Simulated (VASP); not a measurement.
# CdGa15N15 (a cell with a defect) in VASP: settings compared

The runs below take CdGa15N15 (a cell with a defect) through single point, with PBE, r2SCAN.

All numbers are computed with VASP 6.6.1; they aren't measurements. Logs are shortened: lines on timing, memory, paths and dates and some standing lists are left out, and cuts for length are marked.

## Step 1: The cell of the first run

The cell holds a defect, 31 atoms: a = 6.437 Å, b = 6.437 Å, c = 10.487 Å, α = 90.00°, β = 90.00°, γ = 120.00°.

## Step 2: Single point, PBE

The input, INCAR:

```
SYSTEM = CdGa15N15
PREC = Accurate
ENCUT = 520
EDIFF = 1E-7
ISMEAR = 0
SIGMA = 0.01
LREAL = Auto
LASPH = .True.
NELM = 100
ALGO = Normal
ISIF = 2
LWAVE = .False.
LCHARG = .True.
GGA = PE
LELF = .True.
LVHAR = .True.
NBANDS = 162
```

The input, KPOINTS:

```
Automatic mesh
0
Gamma
  1 1 1
  0.25 0.25 0.25
```

The input, POSCAR:

```
CdGa15N15
1.0
    6.4372426888      0.0000000007      0.0000000000
   -3.2186213488      5.5748157007      0.0000000000
    0.0000000000      0.0000000000     10.4870679900
Ga N Cd
15 15 1
Direct
    0.3427382522      0.1704378135      0.2462929482
    0.1585771187      0.3367616365      0.5010164433
    0.3333226515      0.1673158669      0.7530282969
    0.1673616601      0.3369525051      0.9992609375
    0.3417231184      0.6699291189      0.2487886445
    0.1572502219      0.8165385619      0.5023724012
    0.3369283251      0.6680053882      0.7492884525
    0.1674454419      0.8364857131      0.9997056439
    0.8412081983      0.1662334449      0.2490875410
    0.8297201128      0.1676483999      0.7488783394
    0.6685714596      0.3375190764      0.9981153581
    0.8410393668      0.6726198662      0.2509950263
    0.6785395388      0.8379560821      0.4989733904
    0.8304798942      0.6636577590      0.7492955024
    0.6682652757      0.8370269903      0.9989403484
    0.1753116265      0.3373818898      0.1885349714
    0.3327589794      0.1691062381      0.9412702824
    0.1650755052      0.3329266333      0.6887767180
    0.3418533509      0.6694660458      0.4378722733
    0.1741579810      0.8368097057      0.1892587125
    0.3344376563      0.6699399259      0.9380750370
    0.1667904743      0.8346029097      0.6893864470
    0.8428446590      0.1616586609      0.4336830066
    0.6762020866      0.3375717574      0.1884758118
    0.8352692301      0.1698183787      0.9389372056
    0.6618652936      0.3324199661      0.6967702890
    0.8443014745      0.6831433126      0.4336333907
    0.6714362787      0.8349831483      0.1861718612
    0.8355373503      0.6709683948      0.9392919109
    0.6682776827      0.8348728930      0.6882756339
    0.5859092371      0.2910712505      0.4861296062
```

Potentials or basis: VASP PAW PBE potentials, release 64 (Ga_d, N, Cd).

On the command line:

```bash
> cat potpaw_PBE.64/Ga_d/POTCAR potpaw_PBE.64/N/POTCAR potpaw_PBE.64/Cd/POTCAR > POTCAR
> mpirun -np 1 vasp_std > vasp.out
```

OUTCAR:

```text
SYSTEM = CdGa15N15
   PREC = Accurate
   ENCUT = 520
   EDIFF = 1E-7
   ISMEAR = 0
   LREAL = Auto
   LASPH = .True.
   NELM = 100
   ISIF = 2
   GGA = PE

 ion  position               nearest neighbor table
   1  0.343  0.170  0.246-  20 1.95  24 1.96  16 1.96  31 2.86
   2  0.159  0.337  0.501-  23 1.90  18 1.97  19 1.97  31 2.91
   3  0.333  0.167  0.753-  26 1.92  22 1.97  17 1.97  18 1.98  31 3.13
   4  0.167  0.337  0.999-  17 1.95  25 1.96  21 1.96  16 1.99
   5  0.342  0.670  0.249-  28 1.95  16 1.96  20 1.97  19 1.98
   6  0.157  0.817  0.502-  27 1.89  22 1.96  19 1.97  31 2.92
   7  0.337  0.668  0.749-  30 1.95  18 1.97  22 1.98  21 1.98
   8  0.167  0.836  1.000-  17 1.95  29 1.96  21 1.97  20 1.99
   9  0.841  0.166  0.249-  23 1.94  28 1.96  16 1.97  24 1.98  31 3.29
  10  0.830  0.168  0.749-  26 1.93  30 1.96  18 1.97  25 1.99
  11  0.669  0.338  0.998-  29 1.96  17 1.96  25 1.96  24 2.00
  12  0.841  0.673  0.251-  27 1.92  20 1.97  28 1.97  24 1.98  31 3.28
  13  0.679  0.838  0.499-  27 1.91  23 1.93  19 1.98  30 1.99  31 3.26  31 3.27
  14  0.830  0.664  0.749-  26 1.93  30 1.97  22 1.98  29 1.99
  15  0.668  0.837  0.999-  25 1.96  29 1.96  28 1.96  21 1.97
  16  0.175  0.337  0.189-   5 1.96   1 1.96   9 1.97   4 1.99
  17  0.333  0.169  0.941-   8 1.95   4 1.95  11 1.96   3 1.97
  18  0.165  0.333  0.689-   2 1.97  10 1.97   7 1.97   3 1.98
  19  0.342  0.669  0.438-   2 1.97   6 1.97   5 1.98  13 1.98
[... 9 lines left out ...]
  29  0.836  0.671  0.939-   8 1.96  11 1.96  15 1.96  14 1.99
  30  0.668  0.835  0.688-   7 1.95  10 1.96  14 1.97  13 1.99
  31  0.586  0.291  0.486-  26 2.25  23 2.26  27 2.29   1 2.86   2 2.91   6 2.92   3 3.13  13 3.26
                            13 3.27  12 3.28   9 3.29

  LATTYP: Found a hexagonal cell.
 ALAT       =     6.4372426888
 C/A-ratio  =     1.6291242224

  Lattice vectors:

 A1 = (   6.4372426888,   0.0000000007,   0.0000000000)
 A2 = (  -3.2186213488,   5.5748157007,   0.0000000000)
 A3 = (   0.0000000000,   0.0000000000,  10.4870679900)

Analysis of symmetry for initial positions (statically):
=====================================================================
 Subroutine PRICEL returns:
 Original cell was already a primitive cell.

 Routine SETGRP: Setting up the symmetry group for a
 hexagonal supercell.

 Subroutine GETGRP returns: Found  1 space group operations
 (whereof  1 operations were pure point group operations)
 out of a pool of 24 trial point group operations.

The static configuration has the point symmetry C_1 .

Analysis of symmetry for dynamics (positions and initial velocities):
=====================================================================
 Subroutine PRICEL returns:
 Original cell was already a primitive cell.

 Routine SETGRP: Setting up the symmetry group for a
 hexagonal supercell.

 Subroutine GETGRP returns: Found  1 space group operations
 (whereof  1 operations were pure point group operations)
 out of a pool of 24 trial point group operations.

The dynamic configuration has the point symmetry C_1 .

 Subroutine INISYM returns: Found  1 space group operations
 (whereof  1 operations are pure point group operations),
 and found     1 'primitive' translations

----------------------------------------------------------------------------------------

                                     Primitive cell

  volume of cell :     376.3436

  direct lattice vectors                    reciprocal lattice vectors
     6.437242689  0.000000001  0.000000000     0.155346015  0.089689064  0.000000000
    -3.218621349  5.574815701  0.000000000    -0.000000000  0.179378127  0.000000000
     0.000000000  0.000000000 10.487067990     0.000000000  0.000000000  0.095355537

  length of vectors
     6.437242689  6.437242693 10.487067990     0.179378127  0.179378127  0.095355537

  position of ions in fractional coordinates (direct lattice)
     0.342738252  0.170437814  0.246292948
     0.158577119  0.336761637  0.501016443
     0.333322651  0.167315867  0.753028297
     0.167361660  0.336952505  0.999260937
     0.341723118  0.669929119  0.248788645
     0.157250222  0.816538562  0.502372401
[... 23 lines left out ...]
     0.668277683  0.834872893  0.688275634
     0.585909237  0.291071251  0.486129606

  ion indices of the primitive-cell ions
   primitive index   ion index
                 1           1
                 2           2
                 3           3
                 4           4
                 5           5
                 6           6
[... 23 lines left out ...]
                30          30
                31          31

----------------------------------------------------------------------------------------

 KPOINTS: Automatic mesh

Automatic generation of k-mesh.
 Grid dimensions read from file:
 generate k-points for:    1    1    1

 Generating k-lattice:

  Cartesian coordinates                     Fractional coordinates (reciprocal lattice)
     0.155346015  0.089689064  0.000000000     1.000000000  0.000000000  0.000000000
    -0.000000000  0.179378127  0.000000000    -0.000000000  1.000000000  0.000000000
     0.000000000  0.000000000  0.095355537     0.000000000  0.000000000  1.000000000

  Length of vectors
     0.179378127  0.179378127  0.095355537

  Shift w.r.t. Gamma in fractional coordinates (k-lattice)
     0.250000000  0.250000000  0.250000000

 Subroutine IBZKPT returns following result:
 ===========================================

 Found      6 irreducible k-points:

 Following reciprocal coordinates:
            Coordinates               Weight
  0.250000  0.250000  0.250000      2.000000
 -0.250000  0.500000  0.250000      2.000000
  0.500000  0.250000  0.250000      2.000000
 -0.250000 -0.250000  0.250000      2.000000
  0.250000  0.500000  0.250000      2.000000
  0.500000 -0.250000  0.250000      2.000000
   k-points           NKPTS =      6   k-points in BZ     NKDIM =      6   number of bands    NBANDS=    162
   number of dos      NEDOS =    301   number of ions     NIONS =     31
   total plane-waves  NPLWV = 184320
   dimension x,y,z NGX =    48 NGY =   48 NGZ =   80
   dimension x,y,z NGXF=    96 NGYF=   96 NGZF=  160
   ions per type =              15  15   1
   NGX,Y,Z   is equivalent  to a cutoff of  12.40, 12.40, 12.68 a.u.
   NGXF,Y,Z  is equivalent  to a cutoff of  24.79, 24.79, 25.36 a.u.
 SYSTEM =  CdGa15N15
   PREC   = accura    normal or accurate (medium, high low for compatibility)
   ISTART =      0    job   : 0-new  1-cont  2-samecut
   ICHARG =      2    charge: 1-file 2-atom 10-const
   ISPIN  =      1    spin polarized calculation?
   LNONCOLLINEAR =      F non collinear calculations
   LSORBIT =      F    spin-orbit coupling
   LASPH  =      T    aspherical Exc in radial PAW
   ENCUT  =  520.0 eV  38.22 Ry    6.18 a.u.  11.97 11.97 19.50*2*pi/ulx,y,z
   NELM   =    100;   NELMIN=  2; NELMDL= -5     # of ELM steps
   EDIFF  = 0.1E-06   stopping-criterion for ELM
   LREAL  =      T    real-space projection
   EDIFFG = 0.1E-05   stopping-criterion for IOM
   NSW    =      0    number of steps for IOM
   IBRION =     -1    ionic relax: 0-MD 1-quasi-New 2-CG
   NFREE  =      0    steps in history (QN), initial steepest desc. (CG)
   ISIF   =      2    stress and relaxation
   ISYM   =      2    0-nonsym 1-usesym 2-fastsym
   POTIM  = 0.5000    time-step for ionic-motion
   TEBEG  =    0.0;   TEEND  =   0.0 temperature during run
   PSTRESS=    0.0 pullay stress
   NELECT =     282.0000    total number of electrons
   NUPDOWN=      -1.0000    fix difference up-down
   EMIN   =  10.00;   EMAX   =-10.00  energy-range for DOS
   EFERMI =   0.00;   METHOD = LEGACY
   ISMEAR =     0;   SIGMA  =   0.01  broadening in eV -4-tet -1-fermi 0-gaus
   EFERMI_NEDOS =   21; number of points for ismear=-14 and -15
   IALGO  =     38    algorithm
   IMIX   =      4    mixing-type and parameters
     AMIX     =   0.40;   BMIX     =  1.00
     AMIX_MAG =   1.60;   BMIX_MAG =  1.00
  volume/ion in A,a.u.               =      12.14        81.93
  Fermi-wavevector in a.u.,A,eV,Ry     =   1.486950  2.809928 30.082759  2.211020
  Thomas-Fermi vector in A             =   2.600172
   LORBIT       =      0    0 simple, 1 ext, 2 COOP (PROOUT), +10 PAW based schemes
   GGA     = PE    functional components
   LHFCALC =     F    Hartree Fock is set to
   AEXX    =    0.0000 exact exchange contribution
   IVDW    =     0    specifies the selected vdW correction
   LEPSILON=     F    determine dielectric tensor
   LRPA    =     F    only Hartree local field effects (RPA)
 non-spin polarized calculation
 Gauss-broadening in eV      SIGMA  =   0.01
  energy-cutoff  :      520.00
  volume of cell :      376.34
 maximum number of plane-waves:     10144
   NGX = 23   NGY = 23   NGZ = 39

 number of electron     281.9999979 magnetization

 Free energy of the ion-electron system (eV)
  ---------------------------------------------------
  ext. energy  EPLUGINS =         0.00000000
  ---------------------------------------------------
  free energy    TOTEN  =      -183.27263500 eV

  energy without entropy =     -183.27263500  energy(sigma->0) =     -183.27263500

 E-fermi :   5.0092     XC(G=0): -11.4744

 val. band max:        4.8950231270   @ k =   0.5000   0.2500   0.2500
 cond. band min:       7.1780829850   @ k =   0.2500   0.5000   0.2500
 fundamental gap:      2.2830598580
 Fermi energy:         5.0092324628

 k-point     1 :       0.2500    0.2500    0.2500
  band No.  band energies     occupation
      1     -10.6495      2.00000
      2     -10.4661      2.00000
      3     -10.3914      2.00000
      4     -10.3569      2.00000
      5     -10.2961      2.00000
      6     -10.2576      2.00000
[... 145 lines left out ...]
    152      10.5643      0.00000
    153      10.7130      0.00000

 k-point     2 :      -0.2500    0.5000    0.2500
  band No.  band energies     occupation
      1     -10.6512      2.00000
      2     -10.4706      2.00000
      3     -10.4092      2.00000
      4     -10.3327      2.00000
      5     -10.3144      2.00000
      6     -10.2646      2.00000
[... 769 lines left out ...]
    152      10.5588      0.00000
    153      10.7071      0.00000
 [bands above 153 left out]

------------------------ aborting loop because EDIFF is reached ----------------------------------------

  FORCE on cell =-STRESS in cart. coord.  units (eV):
  Direction    XX          YY          ZZ          XY          YZ          ZX
  --------------------------------------------------------------------------------------
  -------------------------------------------------------------------------------------
  Total       -0.9813002      0.9538776      6.1333962     -1.4988781     -0.8677387     -1.8375538
  in kB       -4.1776110      4.0608668     26.1112175     -6.3810537     -3.6941545     -7.8228708
  external PRESSURE =       8.6648245 kB  Pullay stress =       0.0000000 kB

 VOLUME and BASIS-vectors are now :
 -----------------------------------------------------------------------------
  energy-cutoff  :      520.00
  volume of cell :      376.34
      direct lattice vectors                 reciprocal lattice vectors
     6.437242689  0.000000001  0.000000000     0.155346015  0.089689064  0.000000000
    -3.218621349  5.574815701  0.000000000    -0.000000000  0.179378127  0.000000000
     0.000000000  0.000000000 10.487067990     0.000000000  0.000000000  0.095355537

 POSITION                                       TOTAL-FORCE (eV/Angst)
 -----------------------------------------------------------------------------------
      1.65771      0.95016      2.58289        -0.060204      0.026287      0.047756
     -0.06311      1.87738      5.25419         0.025315      0.070359      0.014981
      1.60715      0.93276      7.89706        -0.045529      0.048871     -0.000217
     -0.00717      1.87845     10.47932         0.054057     -0.030250     -0.007956
      0.04351      3.73473      2.60906        -0.062115      0.034176      0.084225
     -1.61587      4.55205      5.26841         0.113762      0.015283     -0.018673
[... 23 lines left out ...]
      1.61473      4.65426      7.21799         0.036540     -0.028735      0.013352
      2.83479      1.62267      5.09807        -0.128091      0.025915     -0.093894
 -----------------------------------------------------------------------------------
    total drift:                               -0.013702     -0.002872      0.012334

  FREE ENERGIE OF THE ION-ELECTRON SYSTEM (eV)
  ---------------------------------------------------
  free  energy   TOTEN  =      -183.2726350027 eV

  energy  without entropy=     -183.2726350027  energy(sigma->0) =     -183.27263500
```

Wall time 8.2 min (1 thread of Intel Xeon 6975P-C (Granite Rapids), shared host); peak memory 0.56 GiB.

What came out:

```
Free energy            : -183.2726 eV
Pressure               : 0.9 GPa
Largest force          : 0.236 eV/Å
Band gap on the k mesh : 2.28 eV
```

Forces in eV/Å, atoms in the order of the input:
```
Ga  -0.060  0.026  0.048
Ga   0.025  0.070  0.015
Ga  -0.046  0.049  0.000
Ga   0.054 -0.030 -0.008
Ga  -0.062  0.034  0.084
Ga   0.114  0.015 -0.019
Ga  -0.062  0.042 -0.010
Ga   0.049 -0.028 -0.007
Ga  -0.051  0.046  0.081
Ga  -0.074  0.030  0.009
Ga   0.068 -0.041  0.030
Ga  -0.048  0.000 -0.231
Ga  -0.182  0.084  0.024
Ga  -0.052  0.017  0.016
Ga   0.060 -0.024 -0.005
N   -0.023 -0.058  0.052
N   -0.006 -0.020 -0.013
N    0.083  0.011  0.000
N   -0.091  0.010  0.023
N    0.026  0.004  0.004
N   -0.002 -0.011 -0.011
N    0.028 -0.078 -0.038
N    0.150 -0.081 -0.075
N    0.029  0.043 -0.067
N    0.009 -0.003  0.020
N    0.033 -0.051  0.079
N    0.083 -0.061  0.094
N    0.028 -0.004  0.015
N    0.011  0.013 -0.029
N    0.037 -0.029  0.013
Cd  -0.128  0.026 -0.094
```

Stress tensor (GPa, compression positive):
```
-0.42 -0.64 -0.78
-0.64  0.41 -0.37
-0.78 -0.37  2.61
```

Caveat: the k points lie up to 1.13 Å⁻¹ apart.

## Step 3: Single point, PBE

The input, INCAR:

```
SYSTEM = CdGa15N15
PREC     = Accurate       ! precision mode
ENCUT    = 520            ! plane-wave cutoff, eV
EDIFF    = 1E-7           ! SCF threshold, eV
ISMEAR   = 0              ! smearing method
SIGMA    = 0.01           ! smearing width, eV
LREAL    = Auto         
LASPH    = .True.         ! aspherical terms in the spheres
NELM     = 60             ! most SCF steps
ALGO     = Normal         ! electronic algorithm
ISIF     = 2              ! what is computed and relaxed
LWAVE    = .False.        ! write WAVECAR
LCHARG   = .True.         ! write CHGCAR
GGA      = PE             ! functional
LELF     = .True.         ! ELF
LVHAR    = .True.       
NBANDS   = 162            ! bands
NELECT   = 280.0
```

KPOINTS is that of step 2.

The input, POSCAR:

```
CdGa15N15
1.0
    6.4372426888      0.0000000007      0.0000000000
   -3.2186213488      5.5748157007      0.0000000000
    0.0000000000      0.0000000000     10.4870679900
Ga N Cd
15 15 1
Direct
    0.3398794643      0.1684740211      0.2046532336
    0.1388745045      0.3519118927      0.5116091744
    0.3292647299      0.1626286308      0.7561812995
    0.1638599477      0.3385775694      0.9959530772
    0.3407698428      0.6689948910      0.2471440841
    0.1377768504      0.7838582911      0.5118501310
    0.3398372993      0.6675272022      0.7522803432
    0.1633333115      0.8282727383      0.9954823211
    0.8398238132      0.1640098543      0.2451809503
    0.8266374666      0.1604779799      0.7534751512
    0.6721070026      0.3385412715      0.9945572343
    0.8399592676      0.6762346541      0.2442606268
    0.6734691802      0.8409415782      0.5029859650
    0.8271225246      0.6638019131      0.7539073356
    0.6653319452      0.8351450789      0.9997165525
    0.1722198830      0.3385619388      0.1875358958
    0.3307560028      0.1668071932      0.9446279755
    0.1638567385      0.3301176607      0.6906992586
    0.3402589491      0.6687295082      0.4383961861
    0.1711604350      0.8307307960      0.1873680957
    0.3343946706      0.6686333541      0.9373797347
    0.1647919720      0.8305208831      0.6912653516
    0.8463368612      0.1580079085      0.4306758965
    0.6785444586      0.3398041295      0.1898723903
    0.8330475955      0.1668984982      0.9397855543
    0.6581777050      0.3278137731      0.7023508516
    0.8518080747      0.7043017554      0.4283301940
    0.6682399917      0.8345411908      0.1863286587
    0.8325438535      0.6703087777      0.9399834477
    0.6675464671      0.8327680718      0.6884303177
    0.6512400170      0.3327587826      0.4980793137
```

Potentials or basis: VASP PAW PBE potentials, release 64 (Ga_d, N, Cd).

On the command line:

```bash
> cat potpaw_PBE.64/Ga_d/POTCAR potpaw_PBE.64/N/POTCAR potpaw_PBE.64/Cd/POTCAR > POTCAR
> mpirun -np 1 vasp_std > vasp.out
```

It took 9.1 min on 1 thread of Intel Xeon 6975P-C (Granite Rapids), shared host; peak memory 0.57 GiB.

The run converged. Its results:

```
Free energy   : -193.8267 eV
Largest force : 0.267 eV/Å
```

Forces in eV/Å, atoms in the order of the input:
```
Ga  -0.004  0.001 -0.010
Ga  -0.099  0.022  0.008
Ga  -0.022  0.056  0.010
Ga   0.037 -0.030 -0.036
Ga  -0.054  0.038  0.021
Ga  -0.011  0.026 -0.025
Ga  -0.042  0.038  0.014
Ga   0.071 -0.010 -0.002
Ga  -0.027  0.032  0.039
Ga  -0.078  0.025  0.039
Ga   0.046 -0.062 -0.045
Ga  -0.039  0.033 -0.001
Ga   0.039 -0.032 -0.024
Ga  -0.079 -0.019 -0.016
Ga   0.031  0.004  0.002
N   -0.076 -0.010  0.047
N    0.001 -0.007 -0.023
N    0.068  0.022 -0.003
N    0.006  0.093 -0.027
N    0.064  0.043 -0.026
N    0.007 -0.018  0.015
N    0.000 -0.037 -0.085
N    0.185 -0.146 -0.127
N   -0.029 -0.066  0.008
N    0.017 -0.009  0.030
N   -0.021  0.038  0.118
N    0.071 -0.022  0.144
N   -0.009  0.020 -0.017
N    0.026  0.000  0.013
N    0.001 -0.029  0.042
Cd  -0.078  0.005 -0.080
```

Levels at points of the mesh, in eV from the Fermi level:
| k point | band 137 | band 138 | band 139 | band 140 | band 141 | band 142 | band 143 | band 144 |
| --- | --- | --- | --- | --- | --- | --- | --- | --- |
| (0.25, 0.25, 0.25) | -0.65 | -0.46 | -0.24 | -0.05 | 1.44 | 3.51 | 3.91 | 4.08 |

Caveat: the k points lie up to 1.13 Å⁻¹ apart; the cell carries a net charge on a neutralising background, which shifts energy and pressure; the cell is charged against a uniform background, so pressure and absolute levels hang on convention.

(Continued in part 2 of 3.)
